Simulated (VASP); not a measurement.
# GaPPt5 (P4/mmm) in VASP: notebook

Runs on GaPPt5. Level: PBEsol. Tasks: single point.

All numbers are computed with VASP 6.6.1; they aren't measurements. Logs are shortened: lines on timing, memory, paths and dates and some standing lists are left out, and cuts for length are marked.

## (1) The cell of the first run

Symmetry: P4/mmm, No. 123, tetragonal system. Conventional cell: a = 3.935 Å, b = 3.935 Å, c = 6.925 Å, α = 90.00°, β = 90.00°, γ = 90.00°. Within 3.7 Å of Ga (site symmetry 4/mmm) lie 12 Pt at 2.78 to 2.81 Å. Within 3.2 Å of P (site symmetry 4/mmm) lie 8 Pt at 2.44 Å. Within 3.2 Å of Pt (site symmetry 2mm) lie 2 P at 2.44 Å and 7 Pt at 2.78 to 2.90 Å and 2 Ga at 2.81 Å. Within 3.7 Å of Pt (site symmetry 4/mmm) lie 4 Ga at 2.78 Å and 8 Pt at 2.81 Å and 2 P at 3.46 Å.

## (2) Single point, PBEsol (15.32 Å³/atom)

INCAR

```
  PREC = Accurate
  ENCUT = 520
  EDIFF = 1E-6
  ISMEAR = 0
  SIGMA = 0.1
  LREAL = F
  LASPH = T
  NELM = 80
  ALGO = Normal
  ISIF = 2
  LWAVE = F
  LCHARG = T
  GGA = PS
  LELF = T
  LVHAR = T
  NBANDS = 43
```

KPOINTS

```
regular mesh
0
Gamma
  10 10 6
```

POSCAR

```
GaPPt5
1.0
    3.9347421098      0.0000000000      0.0000000000
    0.0000000000      3.9347421098      0.0000000000
    0.0000000000      0.0000000000      6.9245436312
Ga P Pt
1 1 5
Direct
    0.5000000000      0.5000000000      0.0000000000
    0.0000000000      0.0000000000      0.5000000000
    0.0000000000      0.5000000000      0.2904861192
    0.0000000000      0.5000000000      0.7095138808
    0.5000000000      0.0000000000      0.2904861192
    0.5000000000      0.0000000000      0.7095138808
    0.0000000000      0.0000000000      0.0000000000
```

Potentials or basis: VASP PAW PBE potentials, release 64 (Ga_d, P, Pt).

On the command line:

```console
$ cat potpaw_PBE.64/Ga_d/POTCAR potpaw_PBE.64/P/POTCAR potpaw_PBE.64/Pt/POTCAR > POTCAR
$ mpirun -np 1 vasp_std > vasp.out
```

OUTCAR:

```text
PREC = Accurate
   ENCUT = 520
   EDIFF = 1E-6
   ISMEAR = 0
   LREAL = F
   LASPH = T
   NELM = 80
   ISIF = 2
   GGA = PS

 ion  position               nearest neighbor table
   1  0.500  0.500  0.000-   7 2.78   7 2.78   7 2.78   7 2.78   3 2.81   5 2.81   6 2.81   4 2.81
                             3 2.81   4 2.81   5 2.81   6 2.81
   2  0.000  0.000  0.500-   3 2.44   4 2.44   5 2.44   6 2.44   3 2.44   4 2.44   5 2.44   6 2.44

   3  0.000  0.500  0.290-   2 2.44   2 2.44   5 2.78   5 2.78   5 2.78   5 2.78   7 2.81   1 2.81
                             1 2.81   7 2.81   4 2.90
   4  0.000  0.500  0.710-   2 2.44   2 2.44   6 2.78   6 2.78   6 2.78   6 2.78   7 2.81   1 2.81
                             1 2.81   7 2.81   3 2.90
   5  0.500  0.000  0.290-   2 2.44   2 2.44   3 2.78   3 2.78   3 2.78   3 2.78   7 2.81   1 2.81
                             7 2.81   1 2.81   6 2.90
   6  0.500  0.000  0.710-   2 2.44   2 2.44   4 2.78   4 2.78   4 2.78   4 2.78   7 2.81   1 2.81
                             7 2.81   1 2.81   5 2.90
   7  0.000  0.000  0.000-   1 2.78   1 2.78   1 2.78   1 2.78   6 2.81   3 2.81   3 2.81   4 2.81
                             4 2.81   5 2.81   6 2.81   5 2.81

  LATTYP: Found a simple tetragonal cell.
 ALAT       =     3.9347421098
 C/A-ratio  =     1.7598468814

  Lattice vectors:

 A1 = (   3.9347421098,   0.0000000000,   0.0000000000)
 A2 = (   0.0000000000,   3.9347421098,   0.0000000000)
 A3 = (   0.0000000000,   0.0000000000,   6.9245436312)

Analysis of symmetry for initial positions (statically):
=====================================================================
 Subroutine PRICEL returns:
 Original cell was already a primitive cell.

 Routine SETGRP: Setting up the symmetry group for a
 simple tetragonal supercell.

 Subroutine GETGRP returns: Found 16 space group operations
 (whereof 16 operations were pure point group operations)
 out of a pool of 16 trial point group operations.

The static configuration has the point symmetry D_4h.

Analysis of symmetry for dynamics (positions and initial velocities):
=====================================================================
 Subroutine PRICEL returns:
 Original cell was already a primitive cell.

 Routine SETGRP: Setting up the symmetry group for a
 simple tetragonal supercell.

 Subroutine GETGRP returns: Found 16 space group operations
 (whereof 16 operations were pure point group operations)
 out of a pool of 16 trial point group operations.

The dynamic configuration has the point symmetry D_4h.

 Subroutine INISYM returns: Found 16 space group operations
 (whereof 16 operations are pure point group operations),
 and found     1 'primitive' translations

----------------------------------------------------------------------------------------

                                     Primitive cell

  volume of cell :     107.2071

  direct lattice vectors                    reciprocal lattice vectors
     3.934742110  0.000000000  0.000000000     0.254146262  0.000000000  0.000000000
     0.000000000  3.934742110  0.000000000     0.000000000  0.254146262  0.000000000
     0.000000000  0.000000000  6.924543631     0.000000000  0.000000000  0.144413849

  length of vectors
     3.934742110  3.934742110  6.924543631     0.254146262  0.254146262  0.144413849

  position of ions in fractional coordinates (direct lattice)
     0.500000000  0.500000000  0.000000000
     0.000000000  0.000000000  0.500000000
     0.000000000  0.500000000  0.290486119
     0.000000000  0.500000000  0.709513881
     0.500000000  0.000000000  0.290486119
     0.500000000  0.000000000  0.709513881
     0.000000000  0.000000000  0.000000000

  ion indices of the primitive-cell ions
   primitive index   ion index
                 1           1
                 2           2
                 3           3
                 4           4
                 5           5
                 6           6
                 7           7

----------------------------------------------------------------------------------------

 KPOINTS: regular mesh

Automatic generation of k-mesh.
 Grid dimensions read from file:
 generate k-points for:   10   10    6

 Generating k-lattice:

  Cartesian coordinates                     Fractional coordinates (reciprocal lattice)
     0.025414626  0.000000000  0.000000000     0.100000000  0.000000000  0.000000000
     0.000000000  0.025414626  0.000000000     0.000000000  0.100000000  0.000000000
     0.000000000  0.000000000  0.024068975     0.000000000  0.000000000  0.166666667

  Length of vectors
     0.025414626  0.025414626  0.024068975

  Shift w.r.t. Gamma in fractional coordinates (k-lattice)
     0.000000000  0.000000000  0.000000000

 Subroutine IBZKPT returns following result:
 ===========================================

 Found     84 irreducible k-points:

 Following reciprocal coordinates:
            Coordinates               Weight
  0.000000  0.000000  0.000000      1.000000
  0.100000  0.000000  0.000000      4.000000
  0.200000  0.000000  0.000000      4.000000
  0.300000  0.000000  0.000000      4.000000
  0.400000  0.000000  0.000000      4.000000
  0.500000  0.000000  0.000000      2.000000
[... 16 lines left out ...]
  0.100000  0.000000  0.166667      8.000000
  0.200000  0.000000  0.166667      8.000000
 [... further k-points ...]
   k-points           NKPTS =     84   k-points in BZ     NKDIM =     84   number of bands    NBANDS=     43
   number of dos      NEDOS =    301   number of ions     NIONS =      7
   total plane-waves  NPLWV =  48600
   dimension x,y,z NGX =    30 NGY =   30 NGZ =   54
   dimension x,y,z NGXF=    60 NGYF=   60 NGZF=  108
   ions per type =               1   1   5
   NGX,Y,Z   is equivalent  to a cutoff of  12.68, 12.68, 12.96 a.u.
   NGXF,Y,Z  is equivalent  to a cutoff of  25.35, 25.35, 25.93 a.u.
 SYSTEM =  unknown system
   PREC   = accura    normal or accurate (medium, high low for compatibility)
   ISTART =      0    job   : 0-new  1-cont  2-samecut
   ICHARG =      2    charge: 1-file 2-atom 10-const
   ISPIN  =      1    spin polarized calculation?
   LNONCOLLINEAR =      F non collinear calculations
   LSORBIT =      F    spin-orbit coupling
   LASPH  =      T    aspherical Exc in radial PAW
   ENCUT  =  520.0 eV  38.22 Ry    6.18 a.u.   7.32  7.32 12.88*2*pi/ulx,y,z
   NELM   =     80;   NELMIN=  2; NELMDL= -5     # of ELM steps
   EDIFF  = 0.1E-05   stopping-criterion for ELM
   LREAL  =      F    real-space projection
   EDIFFG = 0.1E-04   stopping-criterion for IOM
   NSW    =      0    number of steps for IOM
   IBRION =     -1    ionic relax: 0-MD 1-quasi-New 2-CG
   NFREE  =      0    steps in history (QN), initial steepest desc. (CG)
   ISIF   =      2    stress and relaxation
   ISYM   =      2    0-nonsym 1-usesym 2-fastsym
   POTIM  = 0.5000    time-step for ionic-motion
   TEBEG  =    0.0;   TEEND  =   0.0 temperature during run
   PSTRESS=    0.0 pullay stress
   NELECT =      68.0000    total number of electrons
   NUPDOWN=      -1.0000    fix difference up-down
   EMIN   =  10.00;   EMAX   =-10.00  energy-range for DOS
   EFERMI =   0.00;   METHOD = LEGACY
   ISMEAR =     0;   SIGMA  =   0.10  broadening in eV -4-tet -1-fermi 0-gaus
   EFERMI_NEDOS =   21; number of points for ismear=-14 and -15
   IALGO  =     38    algorithm
   IMIX   =      4    mixing-type and parameters
     AMIX     =   0.40;   BMIX     =  1.00
     AMIX_MAG =   1.60;   BMIX_MAG =  1.00
  volume/ion in A,a.u.               =      15.32       103.35
  Fermi-wavevector in a.u.,A,eV,Ry     =   1.406598  2.658084 26.919359  1.978517
  Thomas-Fermi vector in A             =   2.528942
   LORBIT       =      0    0 simple, 1 ext, 2 COOP (PROOUT), +10 PAW based schemes
   GGA     = PS    functional components
   LHFCALC =     F    Hartree Fock is set to
   AEXX    =    0.0000 exact exchange contribution
   IVDW    =     0    specifies the selected vdW correction
   LEPSILON=     F    determine dielectric tensor
   LRPA    =     F    only Hartree local field effects (RPA)
 non-spin polarized calculation
 Gauss-broadening in eV      SIGMA  =   0.10
  energy-cutoff  :      520.00
  volume of cell :      107.21
 maximum number of plane-waves:      2937
 NGX is ok and might be reduce to    30
   NGX = 15   NGY = 15   NGZ = 25

 number of electron      68.0000003 magnetization

 Free energy of the ion-electron system (eV)
  ---------------------------------------------------
  ext. energy  EPLUGINS =         0.00000000
  ---------------------------------------------------
  free energy    TOTEN  =       -47.26571998 eV

  energy without entropy =      -47.26084050  energy(sigma->0) =      -47.26328024

 E-fermi :  10.2997     XC(G=0): -12.9440

 val. band max:       10.2871431758   @ k =   0.5000   0.1000   0.0000
 cond. band min:      10.3053818443   @ k =   0.5000   0.3000   0.1667
 fundamental gap:      0.0182386685
 Fermi energy:        10.2997278997

 k-point     1 :       0.0000    0.0000    0.0000
  band No.  band energies     occupation
      1      -4.8368      2.00000
      2      -4.8320      2.00000
      3      -4.8221      2.00000
      4      -4.8167      2.00000
      5      -4.8167      2.00000
      6      -3.5032      2.00000
[... 35 lines left out ...]
     42      15.4975      0.00000
     43      15.4975      0.00000

 k-point     2 :       0.1000    0.0000    0.0000
  band No.  band energies     occupation
      1      -4.8336      2.00000
      2      -4.8301      2.00000
      3      -4.8196      2.00000
      4      -4.8174      2.00000
      5      -4.8164      2.00000
      6      -3.4381      2.00000
[... 35 lines left out ...]
     42      15.3246      0.00000
     43      15.8623      0.00000

 k-point     3 :       0.2000    0.0000    0.0000
  band No.  band energies     occupation
      1      -4.8264      2.00000
      2      -4.8251      2.00000
      3      -4.8190      2.00000
      4      -4.8157      2.00000
      5      -4.8118      2.00000
      6      -3.2608      2.00000
[... 919 lines left out ...]
      6      -3.4088      2.00000
[... 35 lines left out ...]
     42      15.3331      0.00000
     43      16.1412      0.00000

 k-point    24 :       0.2000    0.0000    0.1667
  band No.  band energies     occupation
      1      -4.8262      2.00000
      2      -4.8251      2.00000
      3      -4.8193      2.00000
      4      -4.8157      2.00000
      5      -4.8117      2.00000
      6      -3.2371      2.00000
[... 35 lines left out ...]
     42      16.1548      0.00000
     43      16.8464      0.00000

 [... further k-points ...]

------------------------ aborting loop because EDIFF is reached ----------------------------------------

  FORCE on cell =-STRESS in cart. coord.  units (eV):
  Direction    XX          YY          ZZ          XY          YZ          ZX
  --------------------------------------------------------------------------------------
  -------------------------------------------------------------------------------------
  Total       -4.4787044     -4.4787044     -4.5516942      0.0000000     -0.0000000     -0.0000000
  in kB      -66.9328437    -66.9328437    -68.0236544      0.0000000     -0.0000000     -0.0000000
  external PRESSURE =     -67.2964472 kB  Pullay stress =       0.0000000 kB

 VOLUME and BASIS-vectors are now :
 -----------------------------------------------------------------------------
  energy-cutoff  :      520.00
  volume of cell :      107.21
      direct lattice vectors                 reciprocal lattice vectors
     3.934742110  0.000000000  0.000000000     0.254146262  0.000000000  0.000000000
     0.000000000  3.934742110  0.000000000     0.000000000  0.254146262  0.000000000
     0.000000000  0.000000000  6.924543631     0.000000000  0.000000000  0.144413849

 POSITION                                       TOTAL-FORCE (eV/Angst)
 -----------------------------------------------------------------------------------
      1.96737      1.96737      0.00000        -0.000000      0.000000      0.000000
      0.00000      0.00000      3.46227        -0.000000      0.000000      0.000000
      0.00000      1.96737      2.01148        -0.000000      0.000000     -0.012301
      0.00000      1.96737      4.91306         0.000000      0.000000      0.012301
      1.96737      0.00000      2.01148        -0.000000      0.000000     -0.012301
      1.96737      0.00000      4.91306         0.000000      0.000000      0.012301
      0.00000      0.00000      0.00000        -0.000000      0.000000      0.000000
 -----------------------------------------------------------------------------------
    total drift:                                0.000000      0.000000     -0.000000

  FREE ENERGIE OF THE ION-ELECTRON SYSTEM (eV)
  ---------------------------------------------------
  free  energy   TOTEN  =       -47.2657199825 eV

  energy  without entropy=      -47.2608405026  energy(sigma->0) =      -47.26328024
```

It took 2.6 min on 1 thread of Intel Xeon 6975P-C (Granite Rapids), shared host; peak memory 0.44 GiB.

Results:

* Free energy: -47.2657 eV
* Pressure: -6.7 GPa
* Largest force: 0.012 eV/Å
* Band gap on the k mesh: zero (bands 34 and 35 overlap by 1.03 eV)

Forces in eV/Å, atoms in the order of the input:
```
Ga   0.000  0.000  0.000
P    0.000  0.000  0.000
Pt   0.000  0.000 -0.012
Pt   0.000  0.000  0.012
Pt   0.000  0.000 -0.012
Pt   0.000  0.000  0.012
Pt   0.000  0.000  0.000
```

Caveat: the cell stands under tension; the PAW data sets were made with another functional, which shifts forces and pressure a little; spin-orbit coupling is left out, which moves the levels of the heavy elements.

## (3) Single point, PBEsol (15.76 Å³/atom)

This run uses another cell than the first one, of 15.76 Å³/atom.

INCAR

```
PREC = Accurate ; ENCUT = 520
EDIFF = 1E-6 ; ISMEAR = 0
SIGMA = 0.1 ; LREAL = False
LASPH = True ; NELM = 60
ALGO = Normal ; ISIF = 2
LWAVE = False ; LCHARG = True
GGA = PS ; LELF = True
LVHAR = True ; NBANDS = 43
```

KPOINTS

```
Automatic mesh
0
Gamma
  10 10 6
```

POSCAR

```
GaPPt5
1.0
    3.9713580384      0.0000000000      0.0000000000
    0.0000000000      3.9713580384      0.0000000000
    0.0000000000      0.0000000000      6.9954274615
Ga P Pt
1 1 5
Direct
    0.5000000000      0.5000000000      0.0000000000
    0.0000000000      0.0000000000      0.5000000000
    0.0000000000      0.5000000000      0.2907708755
    0.0000000000      0.5000000000      0.7092291245
    0.5000000000      0.0000000000      0.2907708755
    0.5000000000      0.0000000000      0.7092291245
    0.0000000000      0.0000000000      0.0000000000
```

Potentials or basis: VASP PAW PBE potentials, release 64 (Ga_d, P, Pt).

On the command line:

```console
$ cat potpaw_PBE.64/Ga_d/POTCAR potpaw_PBE.64/P/POTCAR potpaw_PBE.64/Pt/POTCAR > POTCAR
$ mpirun -np 1 vasp_std > vasp.out
```

It took 2.5 min on 1 thread of Intel Xeon 6975P-C (Granite Rapids), shared host; peak memory 0.46 GiB.

It converged, with:

* Free energy: -47.0805 eV
* Pressure: -12.3 GPa
* Largest force: 0.013 eV/Å
* Band gap on the k mesh: zero (bands 34 and 35 overlap by 0.99 eV)

Forces on the atoms (eV/Å):
```
Ga   0.000  0.000  0.000
P    0.000  0.000  0.000
Pt   0.000  0.000 -0.013
Pt   0.000  0.000  0.013
Pt   0.000  0.000 -0.013
Pt   0.000  0.000  0.013
Pt   0.000  0.000  0.000
```

Levels at points of the mesh, in eV from the Fermi level:
```
           k point  band 32  band 33  band 34  band 35  band 36  band 37
(0.00, 0.00, 0.00)    -0.89    -0.89     0.07     0.11     1.46     1.62
(0.50, 0.00, 0.00)    -1.36    -1.20    -0.84     0.01     0.50     1.96
(0.50, 0.50, 0.00)    -1.39    -0.95    -0.44    -0.44     0.21     0.84
(0.00, 0.00, 0.50)     0.07     0.11     0.35     1.67     1.67     1.94
(0.50, 0.00, 0.50)    -1.72    -1.59    -0.78     1.04     1.85     2.32
(0.50, 0.50, 0.50)    -1.42    -0.91    -0.38     0.57     0.57     0.73
```

Caveat: the cell stands under tension; the PAW data sets were made with another functional, which shifts forces and pressure a little; spin-orbit coupling is left out, which moves the levels of the heavy elements.

The gap in the log of VASP goes by the Fermi energy; the results here count the filled bands.